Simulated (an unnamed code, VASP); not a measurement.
## WS2 (Tungstenite) in two plane-wave programs

Wanted: the spread between two codes on one cell, functional and k mesh.

Main program and level: unnamed code; plane waves, with VASP 6.6.1 beside it; band structure at LDA, band structure at PBE and band structure at r2SCAN.

## (1) The starting structure

Symmetry: P6_3/mmc, No. 194, hexagonal system. Conventional cell: a = 3.153 Å, b = 3.153 Å, c = 12.323 Å, α = 90.00°, β = 90.00°, γ = 120.00°. Nearest to W lie 6 S at 2.40 Å. Nearest to S lie 3 W at 2.40 Å. Farther neighbours and most contacts between anions are not listed.

## (2) VASP: band structure, LDA

The same path points are solved in both programs, so levels can be compared one by one.

Lines of VASP's logs that name or quote its potential files are left out.

The input, INCAR:

```
SYSTEM = WS2
PREC = Accurate
ENCUT = 350
EDIFF = 1E-06
NELM = 100
ISMEAR = 0
SIGMA = 0.03
LREAL = .FALSE.
ALGO = Normal
GGA = CA
NBANDS = 34
LORBIT = 11
LWAVE = .FALSE.
LCHARG = .FALSE.
KPAR = 4
```

The input, POSCAR:

```
WS2
1.0
    3.1532000000      0.0000000000      0.0000000000
   -1.5766000000      2.7307513032      0.0000000000
    0.0000000000      0.0000000000     12.3230000000
W S
2 4
Direct
    0.6666666667      0.3333333333      0.7500000000
    0.3333333333      0.6666666667      0.2500000000
    0.6666666667      0.3333333333      0.3775000000
    0.3333333333      0.6666666667      0.8775000000
    0.6666666667      0.3333333333      0.1225000000
    0.3333333333      0.6666666667      0.6225000000
```

The input, KPOINTS:

```
Automatic mesh
0
Gamma
8 8 2
0 0 0
```

The input, KPOINTS_OPT:

```
Line mode
8
Line-mode
Reciprocal
  0.00000000   0.00000000   0.00000000 GAMMA
  0.50000000   0.00000000   0.00000000 M

  0.50000000   0.00000000   0.00000000 M
  0.33333333   0.33333333   0.00000000 K

  0.33333333   0.33333333   0.00000000 K
  0.00000000   0.00000000   0.00000000 GAMMA

  0.00000000   0.00000000   0.00000000 GAMMA
  0.00000000   0.00000000   0.50000000 A

  0.00000000   0.00000000   0.50000000 A
  0.50000000   0.00000000   0.50000000 L

  0.50000000   0.00000000   0.50000000 L
  0.33333333   0.33333333   0.50000000 H

  0.33333333   0.33333333   0.50000000 H
  0.00000000   0.00000000   0.50000000 A

  0.50000000   0.00000000   0.50000000 L
  0.50000000   0.00000000   0.00000000 M

  0.33333333   0.33333333   0.00000000 K
  0.33333333   0.33333333   0.50000000 H
```

Potentials, in the order of the species: W and S (LDA family, release 64).

Started as:

```sh
$ mpirun -np 4 vasp_std
```

Numbers of over 12 decimals in the logs are rounded to 6 here.

Log:

```text
[banner, memory and clock lines left out]
running    4 mpi-ranks, on    1 nodes
 distrk:  each k-point on    1 cores,    4 groups
 distr:  one band on    1 cores,    1 groups

 POSCAR found type information on POSCAR W S
 POSCAR found :  2 types and       6 ions
 LDA part: xc-table for (Slater(with rela. corr.)+CA(PZ))
 , standard interpolation
 POSCAR, INCAR and KPOINTS ok, starting setup
 FFT: planning ... GRIDC
 FFT: planning ... GRID_SOFT
 FFT: planning ... GRID
 WAVECAR not read
 entering main loop
       N       E                     dE             d eps       ncg     rms          rms(c)
DAV:   1     0.110034847475E+03    0.11003E+03   -0.12287E+04  1360   0.680E+02
DAV:   2    -0.466892863764E+02   -0.15672E+03   -0.14906E+03  1710   0.176E+02
DAV:   3    -0.553439106819E+02   -0.86546E+01   -0.85483E+01  1758   0.409E+01
DAV:   4    -0.554492889385E+02   -0.10538E+00   -0.10529E+00  1726   0.498E+00
DAV:   5    -0.554510995018E+02   -0.18106E-02   -0.18102E-02  1718   0.630E-01    0.403E+01
DAV:   6    -0.531030920534E+02    0.23480E+01   -0.44511E+00  1836   0.109E+01    0.168E+01
DAV:   7    -0.528175609884E+02    0.28553E+00   -0.17203E+00  1620   0.768E+00    0.907E+00
DAV:   8    -0.526509448665E+02    0.16662E+00   -0.30614E-01  1766   0.328E+00    0.125E+00
DAV:   9    -0.526490422234E+02    0.19026E-02   -0.50318E-02  1598   0.108E+00    0.634E-01
DAV:  10    -0.526468764930E+02    0.21657E-02   -0.11400E-02  1720   0.456E-01    0.302E-01
DAV:  11    -0.526466634535E+02    0.21304E-03   -0.97229E-04  1664   0.154E-01    0.190E-01
DAV:  12    -0.526466077145E+02    0.55739E-04   -0.11284E-04  1740   0.556E-02    0.756E-02
DAV:  13    -0.526466060019E+02    0.17126E-05   -0.20755E-05  1566   0.188E-02    0.183E-02
DAV:  14    -0.526466049625E+02    0.10394E-05   -0.20565E-06  1296   0.764E-03    0.113E-02
DAV:  15    -0.526466049045E+02    0.57926E-07   -0.78608E-07   822   0.405E-03
   1 F= -.52646605E+02 E0= -.52646605E+02  d E =-.108437E-22
 Start KPOINTS_OPT (optional k-point list driver)
k-point batch [1-20\72]
       N       E                     dE             ncg
DAV:   1     0.343931455670E+04   -0.14723E+05     1360
DAV:   2     0.350010103181E+03   -0.30893E+04     1698
DAV:   3     0.175634200993E+03   -0.17438E+03     1688
DAV:   4     0.173559559103E+03   -0.20746E+01     1734
DAV:   5     0.173526383535E+03   -0.33176E-01     1724
DAV:   6     0.173525614813E+03   -0.76872E-03     1814
DAV:   7     0.173525595700E+03   -0.19113E-04     1706
DAV:   8     0.173525595217E+03   -0.48326E-06     1246
[...]
k-point batch [61-72\72]
       N       E                     dE             ncg
DAV:   1     0.729606885204E+04   -0.12626E+05      816
DAV:   2     0.549546822922E+04   -0.18006E+04      966
DAV:   3     0.539428208756E+04   -0.10119E+03     1046
DAV:   4     0.539312502146E+04   -0.11571E+01      992
DAV:   5     0.539310723719E+04   -0.17784E-01     1076
DAV:   6     0.539310686713E+04   -0.37006E-03      990
DAV:   7     0.539310685817E+04   -0.89574E-05     1082
DAV:   8     0.539310685796E+04   -0.21736E-06      660
```

From OUTCAR (step 2):

```text
ion  position               nearest neighbor table
   1  0.667  0.333  0.750-   4 2.40   6 2.40   4 2.40   6 2.40   4 2.40   6 2.40
   2  0.333  0.667  0.250-   3 2.40   5 2.40   3 2.40   5 2.40   3 2.40   5 2.40
   3  0.667  0.333  0.377-   2 2.40   2 2.40   2 2.40
   4  0.333  0.667  0.877-   1 2.40   1 2.40   1 2.40
   5  0.667  0.333  0.123-   2 2.40   2 2.40   2 2.40
   6  0.333  0.667  0.623-   1 2.40   1 2.40   1 2.40

  LATTYP: Found a hexagonal cell.
 ALAT       =     3.1532000000
 C/A-ratio  =     3.9080933655

 Subroutine GETGRP returns: Found 24 space group operations
 (whereof 12 operations were pure point group operations)

The static configuration has the point symmetry D_3d.
 The point group associated with its full space group is D_6h.

 Found     20 irreducible k-points:

   k-points           NKPTS =     20   k-points in BZ     NKDIM =     20   number of bands    NBANDS=     34

   dimension x,y,z NGX =    20 NGY =   20 NGZ =   80
   dimension x,y,z NGXF=    40 NGYF=   40 NGZF=  160

   ENCUT  =  350.0 eV  25.72 Ry    5.07 a.u.   4.81  4.81 18.80*2*pi/ulx,y,z

   NELECT =      36.0000    total number of electrons

 k-points in reciprocal lattice and weights: Automatic mesh
   0.00000000  0.00000000  0.00000000       0.008
   0.12500000 -0.00000000  0.00000000       0.047
   0.25000000 -0.00000000  0.00000000       0.047
   0.37500000 -0.00000000  0.00000000       0.047
   0.50000000 -0.00000000  0.00000000       0.023
   0.12500000  0.12500000  0.00000000       0.047
   0.25000000  0.12500000  0.00000000       0.094
   0.37500000  0.12500000  0.00000000       0.094
   0.25000000  0.25000000  0.00000000       0.047
[...]
0.25000000  0.25000000  0.50000000       0.047
   0.37500000  0.25000000  0.50000000       0.047

 average (electrostatic) potential at core
       1 -40.2901       2 -40.2901       3 -86.1791       4 -86.1791       5 -86.1791
       6 -86.1791

 E-fermi :   6.4785

 k-point     1 :       0.0000    0.0000    0.0000
  band No.  band energies     occupation
    ...
     14       4.1143      2.00000
     15       4.1143      2.00000
     16       4.8481      2.00000
     17       5.0054      2.00000
     18       6.2797      2.00000
     19       8.5958      0.00000
     20       8.5958      0.00000
     21       8.6086      0.00000
     22       8.6086      0.00000
     23       8.6622      0.00000
    ...

 k-point     2 :       0.1250   -0.0000    0.0000
  band No.  band energies     occupation
    ...
     14       3.7329      2.00000
     15       4.0898      2.00000
     16       5.0163      2.00000
     17       5.0271      2.00000
     18       5.7844      2.00000
     19       8.1322      0.00000
     20       8.4111      0.00000
     21       8.4195      0.00000
     22       8.5474      0.00000
     23       8.5800      0.00000
    ...

 k-point     3 :       0.2500   -0.0000    0.0000
  band No.  band energies     occupation
    ...
     14       3.6982      2.00000
     15       3.7504      2.00000
     16       4.4689      2.00000
     17       4.6383      2.00000
     18       4.7867      2.00000
     19       7.5787      0.00000
     20       8.1169      0.00000
     21       8.3490      0.00000
     22       8.5617      0.00000
     23       8.6431      0.00000
    ...

  Total       -2.8382088     -2.8382088     -2.8042940      0.0000000      0.0000000      0.0000000
  in kB      -42.8553265    -42.8553265    -42.3432325      0.0000000      0.0000000      0.0000000
  external PRESSURE =     -42.6846285 kB  Pullay stress =       0.0000000 kB

  energy-cutoff  :      350.00
  volume of cell :      106.11
      direct lattice vectors                 reciprocal lattice vectors
     3.153200000  0.000000000  0.000000000     0.317138145  0.183099794  0.000000000
    -1.576600000  2.730751303  0.000000000     0.000000000  0.366199587  0.000000000
     0.000000000  0.000000000 12.323000000     0.000000000  0.000000000  0.081149071

 POSITION                                       TOTAL-FORCE (eV/Angst)
 -----------------------------------------------------------------------------------
      1.57660      0.91025      9.24225        -0.000000      0.000000      0.000000
     -0.00000      1.82050      3.08075        -0.000000     -0.000000      0.000000
      1.57660      0.91025      4.65193         0.000000     -0.000000     -0.367217
     -0.00000      1.82050     10.81343        -0.000000      0.000000     -0.367217
      1.57660      0.91025      1.50957         0.000000     -0.000000      0.367217
     -0.00000      1.82050      7.67107        -0.000000      0.000000      0.367217
 -----------------------------------------------------------------------------------
    total drift:                               -0.000000      0.000000     -0.000000

  FREE ENERGIE OF THE ION-ELECTRON SYSTEM (eV)
  ---------------------------------------------------
  free  energy   TOTEN  =       -52.6466049045 eV

  energy  without entropy=      -52.6466049045  energy(sigma->0) =      -52.64660490

 total charge
# of ion       s       p       d       tot
------------------------------------------
    1        0.567   0.713   4.308   5.588
    2        0.567   0.713   4.308   5.588
    3        1.358   2.347   0.000   3.705
    4        1.358   2.347   0.000   3.705
    5        1.358   2.347   0.000   3.705
    6        1.358   2.347   0.000   3.705
--------------------------------------------------
tot          6.568  10.813   8.616  25.997

[... 3 further parts left out ...]
```

This run has no spin polarisation, although W can carry a moment. The data set W keeps the semicore shell frozen, which is cheaper and a little less accurate.

## (3) the unnamed code: band structure, LDA

The unnamed code runs on its default PAW (the set named soft_2) files.

The same cell, functional (in two slightly different forms), mesh and smearing now go to the unnamed code, which takes its cutoff from its data sets.

The input, input.yaml:

```yaml
crystal:
  lattice:
    - [3.1532, 0.0, 0.0]
    - [-1.5766, 2.7307513032, 0.0]
    - [0.0, 0.0, 12.323]
  atoms:
    - { symbol: W, position: [0.6666666667, 0.3333333333, 0.75] }
    - { symbol: W, position: [0.3333333333, 0.6666666667, 0.25] }
    - { symbol: S, position: [0.6666666667, 0.3333333333, 0.3775] }
    - { symbol: S, position: [0.3333333333, 0.6666666667, 0.8775] }
    - { symbol: S, position: [0.6666666667, 0.3333333333, 0.1225] }
    - { symbol: S, position: [0.3333333333, 0.6666666667, 0.6225] }
hamiltonian:
  xc: lda
  pseudopotentials: { kind: paw }
kpoints:
  mp_grid: { grid: [8, 8, 2] }
  band_path:
    path:
      - [0.0, 0.0, 0.0]
      - [0.14286, 0.0, 0.0]
      - [0.28571, 0.0, 0.0]
      - [0.5, 0.0, 0.0]
      - [0.47619, 0.04762, 0.0]
      - [0.40476, 0.19048, 0.0]
      - [0.35714, 0.28571, 0.0]
      - [0.28571, 0.28571, 0.0]
      - [0.19048, 0.19048, 0.0]
      - [0.04762, 0.04762, 0.0]
      - [0.0, 0.0, 0.0]
      - [0.0, 0.0, 0.14286]
      - [0.0, 0.0, 0.35714]
      - [0.0, 0.0, 0.5]
      - [0.14286, 0.0, 0.5]
      - [0.28571, 0.0, 0.5]
      - [0.5, 0.0, 0.5]
      - [0.47619, 0.04762, 0.5]
      - [0.40476, 0.19048, 0.5]
      - [0.35714, 0.28571, 0.5]
      - [0.33333, 0.33333, 0.5]
      - [0.19048, 0.19048, 0.5]
      - [0.09524, 0.09524, 0.5]
      - [0.5, 0.0, 0.5]
      - [0.5, 0.0, 0.35714]
      - [0.5, 0.0, 0.14286]
      - [0.5, 0.0, 0.0]
      - [0.33333, 0.33333, 0.14286]
      - [0.33333, 0.33333, 0.28571]
      - [0.33333, 0.33333, 0.5]
    npoints: 1
scf:
  occupations: { method: gaussian, width: 0.03 }
  n_extra_bands: 9
output:
  forces: true
  stress: true
  eigenvalues: true
```

Started as:

```sh
$ dft run input.yaml --threads 4 --pin off --max-ram 9216MiB --backend cpu --events-out ev --progress --plain --runs-dir out
```

Log:

```text
scf.n_extra_bands = 9 over 26 filled bands (N_el = 52.0): the run solves 35 bands
Engine: dft, x86_64-unknown-linux-gnu
Pseudopotentials: kind: paw
Pseudopotential: W, paw, valence charge 14, recommended cutoff 420 eV (normal), W.paw
Pseudopotential: S, paw, valence charge 6, recommended cutoff 420 eV (normal), S.paw
Functional definition: SPW92
  exchange = slater_x
  correlation = pw_c
Crystal: 6 atoms, lattice volume = 106.108 Å³
Basis set: ecut = 420 eV, 2057 PW (Γ)
Bands: 35, of which v1, the nominal top of the filled ones, is band 26 counted from 1 (25 counted from 0)
Symmetry: 24 space group operations
Space group: P63/mmc (ITA 194), of the structure as read, at distance tolerance 4.7e-5 Å
k-points: 20 of 128
Non-local potential: W, projectors of the file, l = 0: 3, l = 1: 2, l = 2: 2, l = 3: 1
Non-local potential: S, projectors of the file, l = 0: 2, l = 1: 2, l = 2: 2
PAW form: soft (Blöchl's): semilocal exchange-correlation on the pseudo side does not see the compensation charge
PAW frozen core: W, regenerated for the run's functional, and the local potential with it (the file was generated under x = pbe(κ = 0.804, μ = 0.219515), c = pbe(β = 0.066725))
PAW frozen core: S, regenerated for the run's functional, and the local potential with it (the file was generated under x = pbe(κ = 0.804, μ = 0.219515), c = pbe(β = 0.066725))
PAW one-centre angular grid: W, 590 points (default); XC on 64 Gauss nodes
PAW one-centre angular grid: S, 110 points (default); XC on 64 Gauss nodes
Initial density: superposition of atomic densities (neutral atoms: chi_scale 0, normalization atom), corrected by the library's trained network
Initial wavefunctions: pseudopotential atomic-orbital guess
Functional: x = slater, c = lda
SCF iter   1: F=—  HF=-23743.375098 eV  |F-HF|=—  |Δ(HF+E_count)|=         —  Δρ=9.90e-3  dr2=1.63e-1  ethr=1.77e-3  ⟨swp⟩=6.7  Hψ=3328  notcnv=0
preconditioner: auto → Resta (q_TF=auto, 2.423 Å⁻¹)  ε∞=6.7  [insulator: Δε(μ)=1.041 eV  Ē_g=9.067 eV  σ=0.030 eV  W_gap=1.00  n_scr=26 (ndim 8)  ℏωp=21.6 eV  f_vac=0.016  D(μ)=0.00/eV (n_scr^D=0)  ε∞_Penn≈6.7]
SCF iter   2: F=—  HF=-23743.350240 eV  |F-HF|=—  |Δ(HF+E_count)|=   2.49e-2  Δρ=4.00e-3  dr2=8.73e-3  ethr=3.14e-4  ⟨swp⟩=2.2  Hψ=1046  notcnv=0  defer=35
SCF iter   3: F=—  HF=-23743.349625 eV  |F-HF|=—  |Δ(HF+E_count)|=   6.15e-4  Δρ=2.26e-3  dr2=2.58e-3  ethr=1.68e-5  ⟨swp⟩=2.6  Hψ=945  notcnv=0  defer=35
SCF iter   4: F=—  HF=-23743.349560 eV  |F-HF|=—  |Δ(HF+E_count)|=   6.52e-5  Δρ=5.94e-4  dr2=2.49e-4  ethr=4.95e-6  ⟨swp⟩=1.0  Hψ=665  notcnv=0  defer=35
SCF iter   5: F=—  HF=-23743.349544 eV  |F-HF|=—  |Δ(HF+E_count)|=   1.52e-5  Δρ=8.35e-5  dr2=1.12e-5  ethr=4.78e-7  ⟨swp⟩=2.5  Hψ=1005  notcnv=0  defer=35
SCF iter   6: F=—  HF=-23743.349545 eV  |F-HF|=—  |Δ(HF+E_count)|=   8.01e-8  Δρ=1.25e-5  dr2=2.70e-7  ethr=2.16e-8  ⟨swp⟩=2.2  Hψ=900  notcnv=0  defer=35
SCF iter   7: F=-23743.349545 eV  HF=-23743.349545 eV  |F-HF|=1.83e-9  |Δ(HF+E_count)|=   5.97e-8  Δρ=2.48e-6  dr2=7.29e-9  ethr=1.92e-10  ⟨swp⟩=10.3  Hψ=2957  notcnv=0
SCF 1 converged in 7 iterations: F = -23743.349545 eV  dr2 = 7.29e-9
  greatest PAW one-centre occupation: 1.000 electrons in one spin orbital (limit 2), on the W atom at site 1 (counted from 0), in its partial waves of l = 0
NSCF: frozen V_eff on 30 k-points
SCF converged after 7 iterations
Free energy (F): -23743.349545 eV
Harris-Foulkes:  -23743.349545 eV  (|F-HF|=1.83e-9)
Internal energy: -23743.349545 eV  (E = F + TS)
E sigma→0 (E₀):  -23743.349545 eV
Fermi energy:    12.027722 eV
--- Per-component energies (eV) ---
  E_band       = -382.821964
  E_kinetic    = 1335.779042
  E_local      = -3513.089585  (includes V_loc(G=0)·N_el)
  E_nonlocal   = 130.356162
  E_hartree    = 1389.711241
  E_xc         = -917.878908
  E_vxc        = -832.385375  (∫ρ·V_xc dr)
  E_paw        = -18894.641516  (= ΣΔE_a)
  E_vpaw       = -282.904109  (= ΣTr[D̂ρ^β])
  E_aug_tail   = -0.000135  (compensation charges beyond the density's cutoff)
  E_ewald      = -3274.764942
  E_core_change = 1.179096  (= ΣΔE_core)
  E_smearing   = -0.000000  (= −TS)
  E_closure    = -0.000000  (closes the sum)
  Σ components = -23743.349545   (vs F -23743.349545, Δ=0.00e0)
--- Forces (eV/Å), atoms counted from 1 ---
  atom   1  W      0.00000000     0.00000000     0.00000000
  atom   2  W     -0.00000000    -0.00000000    -0.00000000
  atom   3  S      0.00000000     0.00000000    -0.35816780
  atom   4  S      0.00000000    -0.00000000    -0.35816780
  atom   5  S     -0.00000000     0.00000000     0.35816780
  atom   6  S     -0.00000000    -0.00000000     0.35816780
  max |Σ_I F_I| component: 5.55e-17 eV/Å
--- Stress (GPa, compression-positive) ---
       -3.879450       0.000000      -0.000000
        0.000000      -3.879450       0.000000
       -0.000000       0.000000      -3.969406
  P = ⅓ Tr σ = -3.9094 GPa (-39.094 kbar)
--- Band table (eV; the first three rows and the last of 20) ---
  k-point 0: bands = [... 22 lower, 9.3174, 10.0439, 10.2215, 11.5023, 13.7935, 13.7935, 13.8041, 13.8041, ... 5 higher]
  k-point 1: bands = [... 22 lower, 9.2907, 9.2907, 11.1845, 11.1845, 13.7871, 13.7871, 13.7871, 13.7871, ... 5 higher]
  k-point 2: bands = [... 22 lower, 9.2920, 10.2181, 10.2436, 11.0032, 13.3314, 13.6102, 13.6221, 13.7520, ... 5 higher]
  k-point 19: bands = [... 22 lower, 8.5334, 8.5334, 10.6496, 10.6496, 13.0267, 13.0267, 14.0895, 14.0895, ... 5 higher]
```

Wall time 3.7 s (4 threads of Intel Xeon Platinum 8488C (Sapphire Rapids), shared host); peak memory 0.45 GiB.

## (4) Differences

Known differences besides the PAW data sets themselves: the two LDA forms differ slightly; the data sets hold 52 valence electrons in the unnamed code (default PAW (the set named soft_2) files) and 36 in VASP; the cutoff is 420 eV in the unnamed code and 350 eV in VASP; the unnamed code makes its cores anew for this functional, VASP keeps those of its LDA data sets. Total energies have different zeros and are not compared.

Compared:

```csv
quantity,unnamed code,VASP,difference
pressure (GPa),-3.91,-4.27,+0.36
gap over the path points (eV),0.922,0.938,-0.017
```

Forces (eV/Å; atoms numbered as in POSCAR):

```csv
atom,"unnamed code x, y, z","VASP x, y, z"
W1,"0.000, 0.000, 0.000","0.000, 0.000, 0.000"
W2,"0.000, 0.000, 0.000","0.000, 0.000, 0.000"
S3,"0.000, 0.000, -0.358","0.000, 0.000, -0.367"
S4,"0.000, 0.000, -0.358","0.000, 0.000, -0.367"
S5,"0.000, 0.000, 0.358","0.000, 0.000, 0.367"
S6,"0.000, 0.000, 0.358","0.000, 0.000, 0.367"
```

Levels at points of the path, from each program's valence-band top (eV; 4 filled, then empty):

```csv
k (reciprocal lattice),unnamed code,VASP
0.000 0.000 0.000,-2.19 -1.46 -1.28 0.00 2.29 2.29 2.30,-2.17 -1.43 -1.27 0.00 2.32 2.32 2.33
0.143 0.000 0.000,-2.24 -1.32 -1.27 -0.64 1.69 2.06 2.10,-2.22 -1.30 -1.26 -0.64 1.71 2.08 2.12
0.286 0.000 0.000,-2.35 -2.02 -1.88 -1.66 1.36 1.82 2.03,-2.33 -2.01 -1.87 -1.65 1.38 1.83 2.04
0.500 0.000 0.000,-1.93 -1.72 -1.70 -1.52 2.27 2.31 2.53,-1.90 -1.69 -1.69 -1.51 2.26 2.30 2.53
0.476 0.048 0.000,-2.21 -2.01 -1.54 -1.33 2.26 2.28 2.53,-2.19 -1.99 -1.53 -1.32 2.25 2.27 2.53
0.405 0.190 0.000,-2.99 -2.58 -1.17 -0.90 1.80 1.88 2.42,-2.98 -2.57 -1.15 -0.89 1.81 1.89 2.42
0.357 0.286 0.000,-2.97 -2.77 -0.85 -0.63 1.35 1.36 1.98,-2.97 -2.76 -0.84 -0.61 1.38 1.38 1.99
0.286 0.286 0.000,-2.94 -2.60 -1.04 -0.85 1.51 1.65 2.06,-2.94 -2.60 -1.03 -0.84 1.53 1.67 2.07
0.190 0.190 0.000,-2.11 -2.04 -1.53 -1.52 0.92 1.91 2.18,-2.10 -2.03 -1.52 -1.51 0.94 1.92 2.19
0.048 0.048 0.000,-2.16 -1.28 -1.26 -0.22 2.15 2.16 2.23,-2.14 -1.26 -1.25 -0.22 2.17 2.19 2.26
```

The forces differ by 4.3 meV/Å r.m.s., which is 2.5 % of the r.m.s. force of 0.17 eV/Å (both taken over all components). Among the levels compared (up to four filled and three empty ones at each point), filled levels agree within 30 meV and empty ones within 27 meV.

(Part 1 of 2 ends here.)

[Lines on the potential files, build, host, timing and source positions are cut from VASP's logs without a mark.]

[Logs are printed without paths, hosts, clocks, repeated set-up lines and the standing remarks that a program may print on its own settings, such as how far it seeks lower states.]

[Hosts, paths, dates, database ids (printed as entryN), source tags and the programs' standing remarks are cut or masked in the printed files.]
